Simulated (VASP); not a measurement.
# Ag3Pd13 (P1) in VASP: single point with PBEsol

Aim: the single point of Ag3Pd13 with PBEsol.

All numbers are computed with VASP 6.6.1; they aren't measurements. Logs are shortened: lines on timing, memory, paths and dates and some standing lists are left out, and cuts for length are marked.

## Step 1: The cell of the first run

The typed cell holds 32 atoms: a = 7.845 Å, b = 7.788 Å, c = 7.801 Å, α = 90.05°, β = 89.97°, γ = 90.03°.

## Step 2: Single point, PBEsol

Input file INCAR:

```
  PREC = Accurate
  ENCUT = 520
  EDIFF = 1E-6
  ISMEAR = 1
  SIGMA = 0.15
  LREAL = Auto
  LASPH = True
  NELM = 80
  ALGO = Normal
  ISIF = 2
  LWAVE = False
  LCHARG = True
  GGA = PS
  LVHAR = True
  NBANDS = 185
  KPAR = 4
```

Input file KPOINTS:

```
Automatic mesh
0
Gamma
  3 3 3
```

Input file POSCAR:

```
Ag3Pd13
1.0
    7.8447660000     -0.0019440000      0.0019850000
   -0.0019440000      7.7882970000     -0.0036650000
    0.0019850000     -0.0036650000      7.8012610000
Pd Ag
26 6
Direct
   -0.0008700000      0.9966200000      0.9992300000
    0.2496600000      0.9954400000      0.2513600000
   -0.0022400000      0.9977100000      0.5020700000
   -0.0017600000      0.2494600000      0.7505300000
    0.2491600000     -0.0013200000      0.7493100000
   -0.0026600000      0.5020100000      0.9976500000
    0.9969900000      0.7501100000      0.2493000000
    0.2493300000      0.7491000000     -0.0005700000
    0.9948500000      0.5016400000      0.5040400000
   -0.0011000000      0.7496200000      0.7516200000
    0.2502700000      0.5001500000      0.7518500000
    0.5052000000      0.2499100000      0.2525000000
    0.7507300000     -0.0017000000      0.2515300000
    0.7506300000      0.2501300000      0.9996000000
    0.5023100000      0.9994200000      0.5003300000
    0.5015300000      0.2506700000      0.7486000000
    0.7509500000      0.0000700000      0.7494900000
    0.7505300000      0.2490700000      0.5011900000
    0.5028700000      0.5001900000      0.9995400000
    0.5033600000      0.7486900000      0.2506900000
    0.7496000000      0.5008400000      0.2501000000
    0.7501600000      0.7495600000      0.9998800000
    0.5044200000      0.4992800000      0.5015300000
    0.5014400000      0.7480300000      0.7504800000
    0.7496400000      0.4989800000      0.7512500000
    0.7498000000      0.7498900000      0.5009200000
   -0.0017600000      0.2491400000      0.2503900000
    0.2502500000      0.2492700000      0.0002300000
    0.2499700000      0.2496100000      0.5008400000
    0.2504700000      0.5010800000      0.2499900000
    0.2501900000      0.7486100000      0.5012100000
    0.5004800000     -0.0007800000      1.0004800000
```

Potentials or basis: VASP PAW PBE potentials, release 64 (Pd, Ag).

Launch:

```
$ cat potpaw_PBE.64/Pd/POTCAR potpaw_PBE.64/Ag/POTCAR > POTCAR
$ mpirun -np 4 vasp_std > vasp.out
```

OUTCAR:

```text
PREC = Accurate
   ENCUT = 520
   EDIFF = 1E-6
   ISMEAR = 1
   LREAL = Auto
   LASPH = True
   NELM = 80
   ISIF = 2
   GGA = PS

 ion  position               nearest neighbor table
   1  0.999  0.997  0.999-  10 2.72   7 2.74  22 2.74   8 2.75  17 2.76   5 2.76   4 2.77  13 2.77
                            27 2.77  14 2.78   2 2.78  28 2.78
   2  0.250  0.995  0.251-  31 2.74   8 2.75   7 2.75  20 2.77  32 2.77  29 2.77  15 2.78   3 2.78
                             1 2.78  28 2.78  27 2.79  12 2.82
   3  0.998  0.998  0.502-  17 2.73  26 2.74  10 2.74  13 2.75   4 2.76  18 2.76   7 2.76   5 2.76
                            31 2.77  27 2.77   2 2.78  29 2.79
   4  0.998  0.249  0.751-  17 2.74  14 2.75   9 2.75  18 2.75   6 2.75  25 2.75   3 2.76   1 2.77
                            29 2.77   5 2.77  28 2.78  11 2.78
   5  0.249  0.999  0.749-  31 2.74  29 2.75   8 2.76  10 2.76   3 2.76  28 2.76   1 2.76   4 2.77
                            15 2.78  32 2.78  24 2.78  16 2.79
   6  0.997  0.502  0.998-  10 2.72  25 2.73  22 2.74   4 2.75   7 2.75  14 2.76   8 2.76  11 2.76
                            21 2.77  27 2.79  28 2.80  30 2.80
   7  0.997  0.750  0.249-  13 2.73   1 2.74  21 2.74  22 2.75   2 2.75   6 2.75   3 2.76  26 2.76
                             9 2.78   8 2.78  30 2.78  31 2.79
   8  0.249  0.749  0.999-  11 2.74   2 2.75  30 2.75   1 2.75   5 2.76  10 2.76   6 2.76  32 2.77
                            24 2.77   7 2.78  19 2.78  20 2.80
   9  0.995  0.502  0.504-  25 2.72  26 2.73  10 2.73  18 2.75   4 2.75  21 2.76   7 2.78  31 2.78
[... 33 lines left out ...]
  26  0.750  0.750  0.501-   9 2.73   3 2.74  23 2.74  13 2.75  17 2.75  15 2.75  20 2.75  24 2.75
                            21 2.75   7 2.76  25 2.76  10 2.77
  27  0.998  0.249  0.250-  13 2.75  18 2.76  14 2.76  21 2.77   3 2.77   1 2.77  28 2.78  29 2.78
                            30 2.79   6 2.79   9 2.79   2 2.79
  28  0.250  0.249  0.000-  11 2.75   5 2.76  30 2.76  32 2.77   4 2.78  27 2.78  16 2.78  19 2.78
                             1 2.78   2 2.78   6 2.80  12 2.81
  29  0.250  0.250  0.501-   5 2.75  16 2.76  11 2.76  30 2.77   4 2.77   2 2.77  15 2.78  27 2.78
                            12 2.79   3 2.79  23 2.79   9 2.80
  30  0.250  0.501  0.250-  31 2.75   8 2.75  28 2.76  20 2.77  29 2.77   7 2.78  19 2.78  27 2.79
                             6 2.80  23 2.80  12 2.80   9 2.82
  31  0.250  0.749  0.501-   2 2.74   5 2.74  30 2.75  11 2.75  24 2.77   3 2.77  10 2.77   9 2.78
                            15 2.78  23 2.78  20 2.79   7 2.79
  32  0.500  0.999  0.000-  22 2.76  24 2.76  20 2.76  28 2.77  14 2.77  12 2.77   8 2.77  17 2.77
                            13 2.77   2 2.77  16 2.78   5 2.78

  LATTYP: Found a triclinic cell.
 ALAT       =     7.7882981050
 B/A-ratio  =     1.4189965175
 C/A-ratio  =     1.0016645496
 COS(alpha) =     0.0003024386
 COS(beta)  =     0.0009404369
 COS(gamma) =     0.7043701993

  Lattice vectors:

 A1 = (  -0.0019440000,   7.7882970000,  -0.0036650000)
 A2 = (   7.8428220000,   7.7863530000,  -0.0016800000)
 A3 = (  -0.0019850000,   0.0036650000,  -7.8012610000)

Analysis of symmetry for initial positions (statically):
=====================================================================
 Subroutine PRICEL returns:
 Original cell was already a primitive cell.

 Routine SETGRP: Setting up the symmetry group for a
 triclinic supercell.

 Subroutine GETGRP returns: Found  1 space group operations
 (whereof  1 operations were pure point group operations)
 out of a pool of  2 trial point group operations.

The static configuration has the point symmetry C_1 .

Analysis of symmetry for dynamics (positions and initial velocities):
=====================================================================
 Subroutine PRICEL returns:
 Original cell was already a primitive cell.

 Routine SETGRP: Setting up the symmetry group for a
 triclinic supercell.

 Subroutine GETGRP returns: Found  1 space group operations
 (whereof  1 operations were pure point group operations)
 out of a pool of  2 trial point group operations.

The dynamic configuration has the point symmetry C_1 .

 Subroutine INISYM returns: Found  1 space group operations
 (whereof  1 operations are pure point group operations),
 and found     1 'primitive' translations

----------------------------------------------------------------------------------------

                                     Primitive cell

  volume of cell :     476.6363

  direct lattice vectors                    reciprocal lattice vectors
     7.844766000 -0.001944000  0.001985000     0.127473544  0.000031803 -0.000032420
    -0.001944000  7.788297000 -0.003665000     0.000031803  0.128397811  0.000060313
[... 92 lines left out ...]
  Shift w.r.t. Gamma in fractional coordinates (k-lattice)
     0.000000000  0.000000000  0.000000000

 Subroutine IBZKPT returns following result:
 ===========================================

 Found     14 irreducible k-points:

 Following reciprocal coordinates:
            Coordinates               Weight
  0.000000  0.000000  0.000000      1.000000
  0.333333  0.000000 -0.000000      2.000000
 -0.000000  0.333333 -0.000000      2.000000
  0.333333  0.333333  0.000000      2.000000
 -0.333333  0.333333  0.000000      2.000000
  0.000000 -0.000000  0.333333      2.000000
  0.333333 -0.000000  0.333333      2.000000
 -0.333333 -0.000000  0.333333      2.000000
 -0.000000  0.333333  0.333333      2.000000
  0.333333  0.333333  0.333333      2.000000
 -0.333333  0.333333  0.333333      2.000000
 -0.000000 -0.333333  0.333333      2.000000
  0.333333 -0.333333  0.333333      2.000000
 -0.333333 -0.333333  0.333333      2.000000
   k-points           NKPTS =     14   k-points in BZ     NKDIM =     14   number of bands    NBANDS=    185
   number of dos      NEDOS =    301   number of ions     NIONS =     32
   total plane-waves  NPLWV = 216000
   dimension x,y,z NGX =    60 NGY =   60 NGZ =   60
   dimension x,y,z NGXF=   120 NGYF=  120 NGZF=  120
   ions per type =              26   6
   NGX,Y,Z   is equivalent  to a cutoff of  12.72, 12.81, 12.79 a.u.
   NGXF,Y,Z  is equivalent  to a cutoff of  25.43, 25.61, 25.57 a.u.
 SYSTEM =  unknown system
   PREC   = accura    normal or accurate (medium, high low for compatibility)
   ISTART =      0    job   : 0-new  1-cont  2-samecut
   ICHARG =      2    charge: 1-file 2-atom 10-const
   ISPIN  =      1    spin polarized calculation?
   LNONCOLLINEAR =      F non collinear calculations
   LSORBIT =      F    spin-orbit coupling
   LASPH  =      T    aspherical Exc in radial PAW
   ENCUT  =  520.0 eV  38.22 Ry    6.18 a.u.  14.59 14.48 14.51*2*pi/ulx,y,z
   NELM   =     80;   NELMIN=  2; NELMDL= -5     # of ELM steps
   EDIFF  = 0.1E-05   stopping-criterion for ELM
   LREAL  =      T    real-space projection
   EDIFFG = 0.1E-04   stopping-criterion for IOM
   NSW    =      0    number of steps for IOM
   IBRION =     -1    ionic relax: 0-MD 1-quasi-New 2-CG
   NFREE  =      0    steps in history (QN), initial steepest desc. (CG)
   ISIF   =      2    stress and relaxation
   ISYM   =      2    0-nonsym 1-usesym 2-fastsym
   POTIM  = 0.5000    time-step for ionic-motion
   TEBEG  =    0.0;   TEEND  =   0.0 temperature during run
   PSTRESS=    0.0 pullay stress
   NELECT =     326.0000    total number of electrons
   NUPDOWN=      -1.0000    fix difference up-down
   EMIN   =  10.00;   EMAX   =-10.00  energy-range for DOS
   EFERMI =   0.00;   METHOD = LEGACY
   ISMEAR =     1;   SIGMA  =   0.15  broadening in eV -4-tet -1-fermi 0-gaus
   EFERMI_NEDOS =   21; number of points for ismear=-14 and -15
   IALGO  =     38    algorithm
   IMIX   =      4    mixing-type and parameters
     AMIX     =   0.40;   BMIX     =  1.00
     AMIX_MAG =   1.60;   BMIX_MAG =  1.00
  volume/ion in A,a.u.               =      14.89       100.52
  Fermi-wavevector in a.u.,A,eV,Ry     =   1.442398  2.725736 28.307067  2.080511
  Thomas-Fermi vector in A             =   2.560922
   LORBIT       =      0    0 simple, 1 ext, 2 COOP (PROOUT), +10 PAW based schemes
   GGA     = PS    functional components
   LHFCALC =     F    Hartree Fock is set to
   AEXX    =    0.0000 exact exchange contribution
   IVDW    =     0    specifies the selected vdW correction
   LEPSILON=     F    determine dielectric tensor
   LRPA    =     F    only Hartree local field effects (RPA)
 non-spin polarized calculation
 Methfessel and Paxton  Order N= 1 SIGMA  =   0.15
  energy-cutoff  :      520.00
  volume of cell :      476.64
 maximum number of plane-waves:     12935
 NGX is ok and might be reduce to    60
   NGX = 29   NGY = 29   NGZ = 29

 number of electron     326.0000149 magnetization

 Free energy of the ion-electron system (eV)
  ---------------------------------------------------
  ext. energy  EPLUGINS =         0.00000000
  ---------------------------------------------------
  free energy    TOTEN  =      -175.26728860 eV

  energy without entropy =     -175.20609426  energy(sigma->0) =     -175.24689048

 E-fermi :   9.3979     XC(G=0): -13.2953

 val. band max:        9.3944636647   @ k =  -0.3333   0.3333   0.3333
 cond. band min:       9.4007352985   @ k =   0.3333   0.3333   0.3333
 fundamental gap:      0.0062716338
 Fermi energy:         9.3979302282

 k-point     1 :       0.0000    0.0000    0.0000
  band No.  band energies     occupation
      1       2.1054      2.00000
      2       3.6534      2.00000
      3       3.6956      2.00000
      4       3.7153      2.00000
      5       3.7963      2.00000
      6       3.8238      2.00000
[... 2481 lines left out ...]
    174      11.8045     -0.00000
    175      11.8243     -0.00000
 [bands above 175 left out]

------------------------ aborting loop because EDIFF is reached ----------------------------------------

  FORCE on cell =-STRESS in cart. coord.  units (eV):
  Direction    XX          YY          ZZ          XY          YZ          ZX
  --------------------------------------------------------------------------------------
  -------------------------------------------------------------------------------------
  Total       -0.9929162     -0.8433111     -0.8976628      0.0076563     -0.0164767     -0.0226132
  in kB       -3.3376132     -2.8347269     -3.0174261      0.0257360     -0.0553852     -0.0760127
  external PRESSURE =      -3.0632554 kB  Pullay stress =       0.0000000 kB

 VOLUME and BASIS-vectors are now :
 -----------------------------------------------------------------------------
  energy-cutoff  :      520.00
  volume of cell :      476.64
      direct lattice vectors                 reciprocal lattice vectors
     7.844766000 -0.001944000  0.001985000     0.127473544  0.000031803 -0.000032420
    -0.001944000  7.788297000 -0.003665000     0.000031803  0.128397811  0.000060313
     0.001985000 -0.003665000  7.801261000    -0.000032420  0.000060313  0.128184442

 POSITION                                       TOTAL-FORCE (eV/Angst)
 -----------------------------------------------------------------------------------
      7.83799      7.75637      7.79358        -0.000734     -0.000917     -0.007367
      1.95709      7.75138      1.95777        -0.000689     -0.002798      0.004229
      7.82625      7.76668      3.91510        -0.002652     -0.003654      0.002969
      7.83196      1.93818      5.85615        -0.001308      0.000129     -0.000808
      1.95415      7.77479      5.84240        -0.008247     -0.004852     -0.004499
      7.82490      3.90421      7.78307        -0.004106      0.006272     -0.004512
[... 24 lines left out ...]
      1.96222      5.82807      3.90782         0.002191      0.000840      0.002930
      3.92421      7.78125      0.00108         0.001832     -0.000394     -0.001653
 -----------------------------------------------------------------------------------
    total drift:                                0.000020     -0.002315      0.006161

  FREE ENERGIE OF THE ION-ELECTRON SYSTEM (eV)
  ---------------------------------------------------
  free  energy   TOTEN  =      -175.2672885970 eV

  energy  without entropy=     -175.2060942564  energy(sigma->0) =     -175.24689048
```

It took 15 min on 4 MPI ranks of Intel Xeon Platinum 8259CL at 2.50GHz (Skylake/Cascade Lake), shared host; peak memory 1 GiB.

What came out:

* Free energy: -175.2673 eV
* Pressure: -0.3 GPa
* Largest force: 0.015 eV/Å
* Band gap on the k mesh: zero (bands 163 and 164 overlap by 0.26 eV)

Forces in eV/Å, atoms in the order of the input:
```
Pd  -0.001 -0.001 -0.007
Pd  -0.001 -0.003  0.004
Pd  -0.003 -0.004  0.003
Pd  -0.001  0.000 -0.001
Pd  -0.008 -0.005 -0.004
Pd  -0.004  0.006 -0.005
Pd  -0.006  0.003 -0.006
Pd   0.001 -0.003  0.001
Pd  -0.012  0.009  0.001
Pd  -0.002 -0.001  0.004
Pd  -0.005  0.004  0.002
Pd   0.005  0.003  0.001
Pd  -0.004 -0.004  0.006
Pd   0.004 -0.003 -0.001
Pd   0.002 -0.003  0.000
Pd   0.002  0.007 -0.006
Pd   0.007 -0.001 -0.002
Pd   0.005 -0.002  0.007
Pd   0.004  0.004 -0.003
Pd   0.005 -0.001  0.002
Pd  -0.004  0.001 -0.001
Pd   0.002  0.001  0.004
Pd   0.007  0.002 -0.001
Pd   0.003 -0.003 -0.002
Pd   0.002 -0.005  0.006
Pd  -0.001  0.000 -0.001
Ag  -0.004  0.000 -0.001
Ag   0.000  0.002 -0.004
Ag   0.004 -0.002  0.003
Ag  -0.001  0.000 -0.002
Ag   0.002  0.001  0.003
Ag   0.002  0.000 -0.002
```

Caveat: the PAW data sets were made with another functional, which shifts forces and pressure a little.
